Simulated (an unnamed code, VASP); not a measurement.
**Al2O3 (partly crystallised Al2O3): VASP beside the unnamed code**

One calculation is typed for both programs; each brings its own data sets. How far apart do they land? The cell is taken from a series of runs on this material, whose earlier steps may have relaxed, scaled, displaced or heated it; both programs get it as it stands.

Main program and level: unnamed code; plane waves, with VASP 6.6.1 beside it; PBE.

### 1. Starting point

The cell holds 155 atoms: 62 Al and 93 O. Cell: a = 11.604 Å, b = 11.604 Å, c = 11.604 Å, α = 90.0°, β = 90.0°, γ = 90.0°. As first built, before any earlier steps moved the atoms or strained the cell (in the runner's words): 155 atoms (62 Al, 93 O) placed at random at 3.36 g/cm^3, melted at 5000 K for 10 ps at fixed volume with the Morse and Coulomb pair potential with partial charges (Pedone, Malavasi, Menziani, Cormack and Segre, J. Phys. Chem. B 110, 11780 (2006)). Quenched from 5000 K to 300 K at 20 K/ps and fixed volume, held 5 ps, then minimised at fixed cell.

### 2. VASP: single point, PBE

With cell and atoms fixed, the geometry can't cause a difference; cores, projectors, grids and the points listed under the comparison can.

Lines of VASP's logs that name or quote its potential files are left out.

File INCAR:

```
SYSTEM = Al2O3
PREC = Accurate
ENCUT = 600
EDIFF = 1E-06
NELM = 120
ISMEAR = 0
SIGMA = 0.01
LREAL = Auto
ALGO = Normal
GGA = PE
NBANDS = 480
LORBIT = 11
LWAVE = .FALSE.
LCHARG = .FALSE.
ISIF = 2
LASPH = .TRUE.
GGA_COMPAT = .FALSE.
EFERMI = MIDGAP
```

File POSCAR:

```
Al2O3
1.0
   11.6041000000      0.0000000000      0.0000000000
    0.0000000000     11.6041000000      0.0000000000
    0.0000000000      0.0000000000     11.6041000000
Al O
62 93
Direct
    0.6549900000      0.2939000000      0.5016300000
    0.7235700000      0.2227300000      0.0175800000
    0.7720200000      0.0377900000      0.8661800000
    0.6573600000      0.9735400000      0.1118900000
    0.0090800000      0.3938700000      0.5783500000
    0.4820500000      0.5067200000      0.7073400000
    0.4867300000      0.2328400000      0.9195300000
    0.2028800000      0.8480900000      0.9700400000
    0.1759900000      0.2977500000      0.2479500000
    0.0132200000      0.8710800000      0.4879600000
    0.9658400000      0.1063900000      0.1774400000
    0.7627700000      0.0197700000      0.6109200000
    0.9941200000      0.9455800000      0.7825000000
    0.2640100000      0.3850200000      0.6482300000
    0.2894700000      0.0911000000      0.8199700000
    0.3748800000      0.9945500000      0.5685400000
    0.2141300000      0.8432800000      0.6902300000
    0.4110100000      0.9854500000      0.0311700000
    0.8851100000      0.6747200000      0.3833800000
    0.0941000000      0.4434700000      0.8922000000
    0.4307600000      0.7584400000      0.8929700000
    0.8461500000      0.2570600000      0.7199300000
    0.9235300000      0.1614200000      0.4570300000
    0.4717600000      0.4983300000      0.9608800000
    0.6160400000      0.8697800000      0.4779400000
    0.4809600000      0.2251400000      0.1771600000
    0.0483400000      0.5147200000      0.2307100000
    0.4753200000      0.2275400000      0.6713500000
    0.7059600000      0.5511000000      0.5541500000
    0.2377400000      0.5011400000      0.4248200000
[... 119 atom lines left out ...]
    0.6260000000      0.2812700000      0.9122600000
    0.9591000000      0.5026500000      0.1029000000
    0.5191800000      0.3291200000      0.4422800000
    0.5592200000      0.5134700000      0.5731500000
    0.6786200000      0.0195100000      0.7473100000
    0.8358900000      0.1714700000      0.8407700000
```

File KPOINTS:

```
Automatic mesh
0
Gamma
1 1 1
0 0 0
```

PAW data sets: Al and O (PBE family, release 64).

Launch:

```
> export OMP_NUM_THREADS=4
> mpirun -np 1 vasp_gam
```

Numbers of over 12 decimals in the logs are rounded to 6 here.

Output:

```text
[banner, memory and clock lines left out]
running    1 mpi-ranks, on    1 nodes
[...]
Offloading initialized ...    1 GPUs detected
[...]
LDA part: xc-table for (Slater+PW92), standard interpolation
 POSCAR, INCAR and KPOINTS ok, starting setup
[...]
entering main loop
       N       E                     dE             d eps       ncg     rms          rms(c)
DAV:   1     0.681526622340E+04    0.68153E+04   -0.47850E+05   968   0.173E+03
DAV:   2    -0.694815340733E+03   -0.75101E+04   -0.72533E+04  1176   0.385E+02
DAV:   3    -0.128165849901E+04   -0.58684E+03   -0.58257E+03  1152   0.111E+02
DAV:   4    -0.129197106956E+04   -0.10313E+02   -0.10275E+02  1136   0.163E+01
[...]
DAV:  16    -0.113791332342E+04    0.15793E-04   -0.49523E-05  1160   0.222E-02    0.896E-03
DAV:  17    -0.113791332343E+04   -0.46912E-08   -0.15825E-05  1136   0.784E-03    0.652E-03
DAV:  18    -0.113791332307E+04    0.35183E-06   -0.65917E-06  1040   0.591E-03
   1 F= -.11379133E+04 E0= -.11379133E+04  d E =0.000000E+00
```

OUTCAR, selected parts (step 2):

```text
  FREE ENERGIE OF THE ION-ELECTRON SYSTEM (eV)
  ---------------------------------------------------
  free  energy   TOTEN  =     -1137.9133230736 eV

  energy  without entropy=    -1137.9133230736  energy(sigma->0) =    -1137.91332307
```

The run ends at a pressure of 1.29 GPa, with forces up to 1.7 eV/Å.

### 3. The unnamed code: single point, PBE

The unnamed code runs on its default PAW (the set named soft_2) files.

The same cell, functional and mesh now go to the unnamed code, which takes its cutoff from its data sets.

File input.yaml:

```yaml
crystal:
  lattice:
    - [11.6041, 0.0, 0.0]
    - [0.0, 11.6041, 0.0]
    - [0.0, 0.0, 11.6041]
  atoms:
    - { symbol: Al, position: [0.65499, 0.2939, 0.50163] }
    - { symbol: Al, position: [0.72357, 0.22273, 0.01758] }
    - { symbol: Al, position: [0.77202, 0.03779, 0.86618] }
    - { symbol: Al, position: [0.65736, 0.97354, 0.11189] }
    - { symbol: Al, position: [0.00908, 0.39387, 0.57835] }
    - { symbol: Al, position: [0.48205, 0.50672, 0.70734] }
    - { symbol: Al, position: [0.48673, 0.23284, 0.91953] }
    - { symbol: Al, position: [0.20288, 0.84809, 0.97004] }
    - { symbol: Al, position: [0.17599, 0.29775, 0.24795] }
    - { symbol: Al, position: [0.01322, 0.87108, 0.48796] }
    - { symbol: Al, position: [0.96584, 0.10639, 0.17744] }
    - { symbol: Al, position: [0.76277, 0.01977, 0.61092] }
    - { symbol: Al, position: [0.99412, 0.94558, 0.7825] }
    - { symbol: Al, position: [0.26401, 0.38502, 0.64823] }
    - { symbol: Al, position: [0.28947, 0.0911, 0.81997] }
    - { symbol: Al, position: [0.37488, 0.99455, 0.56854] }
    - { symbol: Al, position: [0.21413, 0.84328, 0.69023] }
    - { symbol: Al, position: [0.41101, 0.98545, 0.03117] }
    - { symbol: Al, position: [0.88511, 0.67472, 0.38338] }
    - { symbol: Al, position: [0.0941, 0.44347, 0.8922] }
    - { symbol: Al, position: [0.43076, 0.75844, 0.89297] }
    - { symbol: Al, position: [0.84615, 0.25706, 0.71993] }
    - { symbol: Al, position: [0.92353, 0.16142, 0.45703] }
    - { symbol: Al, position: [0.47176, 0.49833, 0.96088] }
    - { symbol: Al, position: [0.61604, 0.86978, 0.47794] }
    - { symbol: Al, position: [0.48096, 0.22514, 0.17716] }
    - { symbol: Al, position: [0.04834, 0.51472, 0.23071] }
    - { symbol: Al, position: [0.47532, 0.22754, 0.67135] }
    - { symbol: Al, position: [0.70596, 0.5511, 0.55415] }
    - { symbol: Al, position: [0.23774, 0.50114, 0.42482] }
[... 119 atom lines left out ...]
    - { symbol: O, position: [0.626, 0.28127, 0.91226] }
    - { symbol: O, position: [0.9591, 0.50265, 0.1029] }
    - { symbol: O, position: [0.51918, 0.32912, 0.44228] }
    - { symbol: O, position: [0.55922, 0.51347, 0.57315] }
    - { symbol: O, position: [0.67862, 0.01951, 0.74731] }
    - { symbol: O, position: [0.83589, 0.17147, 0.84077] }
kpoints:
  mp_grid: { grid: [1, 1, 1] }
hamiltonian:
  xc: pbe
scf:
  occupations: { method: fixed }
output:
  forces: true
  stress: true
  populations: true
  dos:
    method: { smearing: { sigma: 0.08 } }
    de: 0.1
    projected: { site_lists: { Al: [Al], O: [O] } }
  eigenvalues: true
  write_density: true
  write_potential: true
  volumetric_format: npy
```

Launch:

```
> dft run input.yaml --threads 8 --pin off --max-ram 15872MiB --backend cpu --events-out ev --progress --plain --runs-dir out
```

Output:

```text
Engine: dft, aarch64-unknown-linux-gnu
Pseudopotentials: kind: paw
Pseudopotential: Al, paw, valence charge 3, recommended cutoff 420 eV (normal), Al.paw
Pseudopotential: O, paw, valence charge 6, recommended cutoff 420 eV (normal), O.paw
Functional definition: PBE
  parameter kappa = 0.804
  parameter beta = 0.066725
  exchange = pbe_x(kappa = kappa, mu = beta*pi^2/3)
  correlation = pbe_c(beta = beta)
Crystal: 155 atoms, lattice volume = 1562.552 Å³
Basis set: ecut = 420 eV, 30647 PW (Γ), exchange–correlation on 160×160×160 points (8 copies of the dense FFT grid, shifted against one another)
Bands: 527, of which v1, the nominal top of the filled ones, is band 372 counted from 1 (371 counted from 0)
Symmetry: 1 space group operations
Space group: P1 (ITA 1), of the structure as read, at distance tolerance 1.2e-4 Å
k-points: 1
Non-local potential: Al, projectors of the file, l = 0: 2, l = 1: 2, l = 2: 1
Non-local potential: O, projectors of the file, l = 0: 2, l = 1: 2, l = 2: 1
PAW form: soft (Blöchl's): semilocal exchange-correlation on the pseudo side does not see the compensation charge
PAW one-centre angular grid: Al, 110 points (default); XC on 64 Gauss nodes
PAW one-centre angular grid: O, 110 points (default); XC on 64 Gauss nodes
Initial density: superposition of atomic densities (neutral atoms: chi_scale 0, normalization atom), corrected by the library's trained network
Initial wavefunctions: pseudopotential atomic-orbital guess
Functional: x = pbe(κ = 0.804, μ = 0.219515), c = pbe(β = 0.066725)
SCF iter   1: F=—  HF=-86307.099632 eV  |F-HF|=—  |Δ(HF+E_count)|=         —  Δρ=2.18e-3  dr2=8.53e-2  ethr=1.77e-3  ⟨swp⟩=5.0  Hψ=1894  notcnv=0  defer=152
preconditioner: auto → Resta (q_TF=auto, 2.411 Å⁻¹)  ε∞=3.6  [insulator: Δε(μ)=3.669 eV  Ē_g=15.925 eV  n_scr=364 (ndim 8)  ℏωp=25.6 eV  f_vac=0.002  ε∞_Penn≈3.6]
SCF iter   2: F=—  HF=-86307.099531 eV  |F-HF|=—  |Δ(HF+E_count)|=   1.01e-4  Δρ=1.17e-3  dr2=2.04e-2  ethr=1.15e-5  ⟨swp⟩=2.0  Hψ=981  notcnv=0  defer=153
SCF iter   3: F=—  HF=-86307.104948 eV  |F-HF|=—  |Δ(HF+E_count)|=   5.42e-3  Δρ=4.94e-4  dr2=4.76e-3  ethr=2.75e-6  ⟨swp⟩=2.0  Hψ=668  notcnv=0  defer=153
SCF iter   4: F=—  HF=-86307.104902 eV  |F-HF|=—  |Δ(HF+E_count)|=   4.55e-5  Δρ=1.34e-4  dr2=2.43e-4  ethr=6.39e-7  ⟨swp⟩=2.0  Hψ=671  notcnv=0  defer=153
SCF iter   5: F=—  HF=-86307.104939 eV  |F-HF|=—  |Δ(HF+E_count)|=   3.66e-5  Δρ=7.50e-5  dr2=6.71e-5  ethr=3.26e-8  ⟨swp⟩=2.0  Hψ=677  notcnv=0  defer=148
SCF iter   6: F=—  HF=-86307.105094 eV  |F-HF|=—  |Δ(HF+E_count)|=   1.56e-4  Δρ=1.90e-5  dr2=4.52e-6  ethr=9.02e-9  ⟨swp⟩=3.0  Hψ=842  notcnv=0  defer=148
SCF iter   7: F=—  HF=-86307.105096 eV  |F-HF|=—  |Δ(HF+E_count)|=   1.42e-6  Δρ=5.95e-6  dr2=4.59e-7  ethr=6.08e-10  ⟨swp⟩=2.0  Hψ=677  notcnv=0  defer=148
SCF iter   8: F=—  HF=-86307.105096 eV  |F-HF|=—  |Δ(HF+E_count)|=   3.71e-7  Δρ=4.37e-6  dr2=2.28e-7  ethr=1.34e-11  ⟨swp⟩=21.0  Hψ=4598  notcnv=0
SCF iter   9: F=-86307.105096 eV  HF=-86307.105096 eV  |F-HF|=4.22e-9  |Δ(HF+E_count)|=   3.28e-8  Δρ=7.15e-7  dr2=6.72e-9  ethr=1.34e-11  ⟨swp⟩=6.0  Hψ=2734  notcnv=0
SCF 1 converged in 9 iterations: F = -86307.105096 eV  dr2 = 6.72e-9
  greatest PAW one-centre occupation: 0.864 electrons in one spin orbital (limit 2), on the O atom at site 151 (counted from 0), in its partial waves of l = 0
SCF converged after 9 iterations
Free energy (F): -86307.105096 eV
Harris-Foulkes:  -86307.105096 eV  (|F-HF|=4.22e-9)
Internal energy: -86307.105096 eV  (E = F + TS)
E sigma→0 (E₀):  -86307.105096 eV
Fermi energy:    6.488327 eV
--- Per-component energies (eV) ---
  E_band       = -399.000442
  E_kinetic    = 18169.156924
  E_local      = -35463.596284  (includes V_loc(G=0)·N_el)
  E_nonlocal   = 5050.513134
  E_hartree    = 13087.607756
  E_xc         = -9446.441311
  E_vxc        = -10713.117309  (∫ρ·V_xc dr)
  E_paw        = -43738.767299  (= ΣΔE_a)
  E_vpaw       = -3617.403931  (= ΣTr[D̂ρ^β])
  E_aug_tail   = 0.234344  (compensation charges beyond the density's cutoff)
  E_ewald      = -33965.812359
  E_smearing   = -0.000000  (= −TS)
  E_closure    = 0.000000  (closes the sum)
  Σ components = -86307.105096   (vs F -86307.105096, Δ=0.00e0)
--- Forces (eV/Å), atoms counted from 1 ---
  atom   1  Al    -0.45490033     0.19668248     0.08068239
  atom   2  Al    -0.30528661     0.18690098     0.16090829
  atom   3  Al    -0.18665618    -0.26993893    -0.14745614
  atom   4  Al    -0.04725488     0.07343128    -0.33723369
  atom   5  Al    -0.28311810     0.00986414    -0.13897985
  atom   6  Al    -0.25673440     0.25412418    -0.02106580
  atom   7  Al    -0.27934327     0.18796431     0.66112284
  atom   8  Al     0.29548885    -0.52542056     0.03681683
  atom   9  Al    -0.41874032     0.19663543    -0.22073711
  atom  10  Al     0.06662608    -0.62609283    -0.49893185
[...]
5.173323      -0.535935       2.274453
       -0.535922       0.826075      -2.324135
        2.274453      -2.324117      -1.043702
  P = ⅓ Tr σ = 1.6519 GPa (16.519 kbar)
--- Band table (eV) ---
  k-point 0: bands = [... 368 lower, 6.1687, 6.2594, 6.2902, 6.4883, 10.0686, 11.6736, 11.8340, 11.9397, ... 151 higher]
--- Löwdin populations: 155 sites ---
  site symbol       q [e]
     0     Al      1.6424
     1     Al      1.6965
     2     Al      1.6399
     3     Al      1.6272
     4     Al      1.6324
     5     Al      1.6594
     6     Al      1.6216
     7     Al      1.7058
     8     Al      1.6383
     9     Al      1.6728
    10     Al      1.6798
    11     Al      1.6574
    12     Al      1.6596
    13     Al      1.6901
    14     Al      1.6488
    15     Al      1.6662
    16     Al      1.7208
    17     Al      1.7128
    18     Al      1.6247
    19     Al      1.6438
    20     Al      1.7374
    21     Al      1.6396
    22     Al      1.6492
    23     Al      1.6618
[...]
147      O      6.8238
   148      O      6.8362
   149      O      6.8315
   150      O      6.8337
   151      O      6.8547
   152      O      6.8344
   153      O      6.8370
   154      O      6.8447
  spilling = 0.008177 (of n_electrons = 744.000000)
```

Run time: 20 s. Hardware: 8 threads of Arm Neoverse V2, shared host; peak memory 2.3 GiB.

Reading the cycles: dr2 is the Hartree energy of the density residual (eV), the measure of convergence; HF is the Harris–Foulkes estimate of the energy, which meets the free energy F at convergence.

### 4. Differences

Known differences besides the potentials themselves: fixed occupations in the unnamed code, narrow Gaussian smearing in VASP; the cutoff is 420 eV in the unnamed code and 600 eV in VASP (PREC = Accurate, projectors in real space). Total energies have different zeros and are not compared.

The two programs side by side:

| quantity | unnamed code | VASP | difference |
| --- | --- | --- | --- |
| pressure (GPa) | 1.65 | 1.29 | +0.36 |
| gap on the k mesh (eV) | 3.580 | 3.576 | +0.004 |

Forces on 9 of the 155 atoms, those with the largest forces and the largest differences (eV/Å; atoms numbered as in POSCAR):

| atom | unnamed code x, y, z | VASP x, y, z |
| --- | --- | --- |
| Al28 | 0.167, 0.570, -0.391 | 0.137, 0.558, -0.371 |
| Al33 | -0.173, 0.628, -0.268 | -0.198, 0.598, -0.262 |
| O84 | -0.653, -0.698, 0.768 | -0.662, -0.698, 0.780 |
| O86 | -0.278, 1.225, 0.157 | -0.285, 1.242, 0.159 |
| O100 | -0.632, -0.780, 0.856 | -0.646, -0.801, 0.873 |
| O113 | 0.065, 1.072, 0.720 | 0.070, 1.079, 0.731 |
| O124 | -0.708, 0.988, 0.345 | -0.722, 1.005, 0.341 |
| O127 | 0.914, -0.349, 0.889 | 0.936, -0.351, 0.909 |
| O142 | 1.347, 0.801, -0.387 | 1.384, 0.817, -0.394 |

The forces differ by 9.5 meV/Å r.m.s., which is 2.3 % of the r.m.s. force of 0.410 eV/Å (both taken over all components). A gap on the mesh is an upper bound, since the band edges may lie between its points.

### 5. Outcome

```json
{"r.m.s. force difference (single point, PBE)": "2.3 % of the r.m.s. force"}
```

**Reading.** The r.m.s. force difference is 2.3 % of the r.m.s. force (single point, PBE), within the 3 % picked in this series as the mark of a large difference. How closely two codes agree says nothing of how well the functional describes the real material.

[Lines on the potential files, build, host, timing and source positions are cut from VASP's logs without a mark.]

[Logs are printed without paths, hosts, clocks, repeated set-up lines and the standing remarks that a program may print on its own settings, such as how far it seeks lower states.]

[Hosts, paths, dates, database ids (printed as entryN), source tags and the programs' standing remarks are cut or masked in the printed files.]

[VASP runs that did not converge can be left out without a line of their own.]
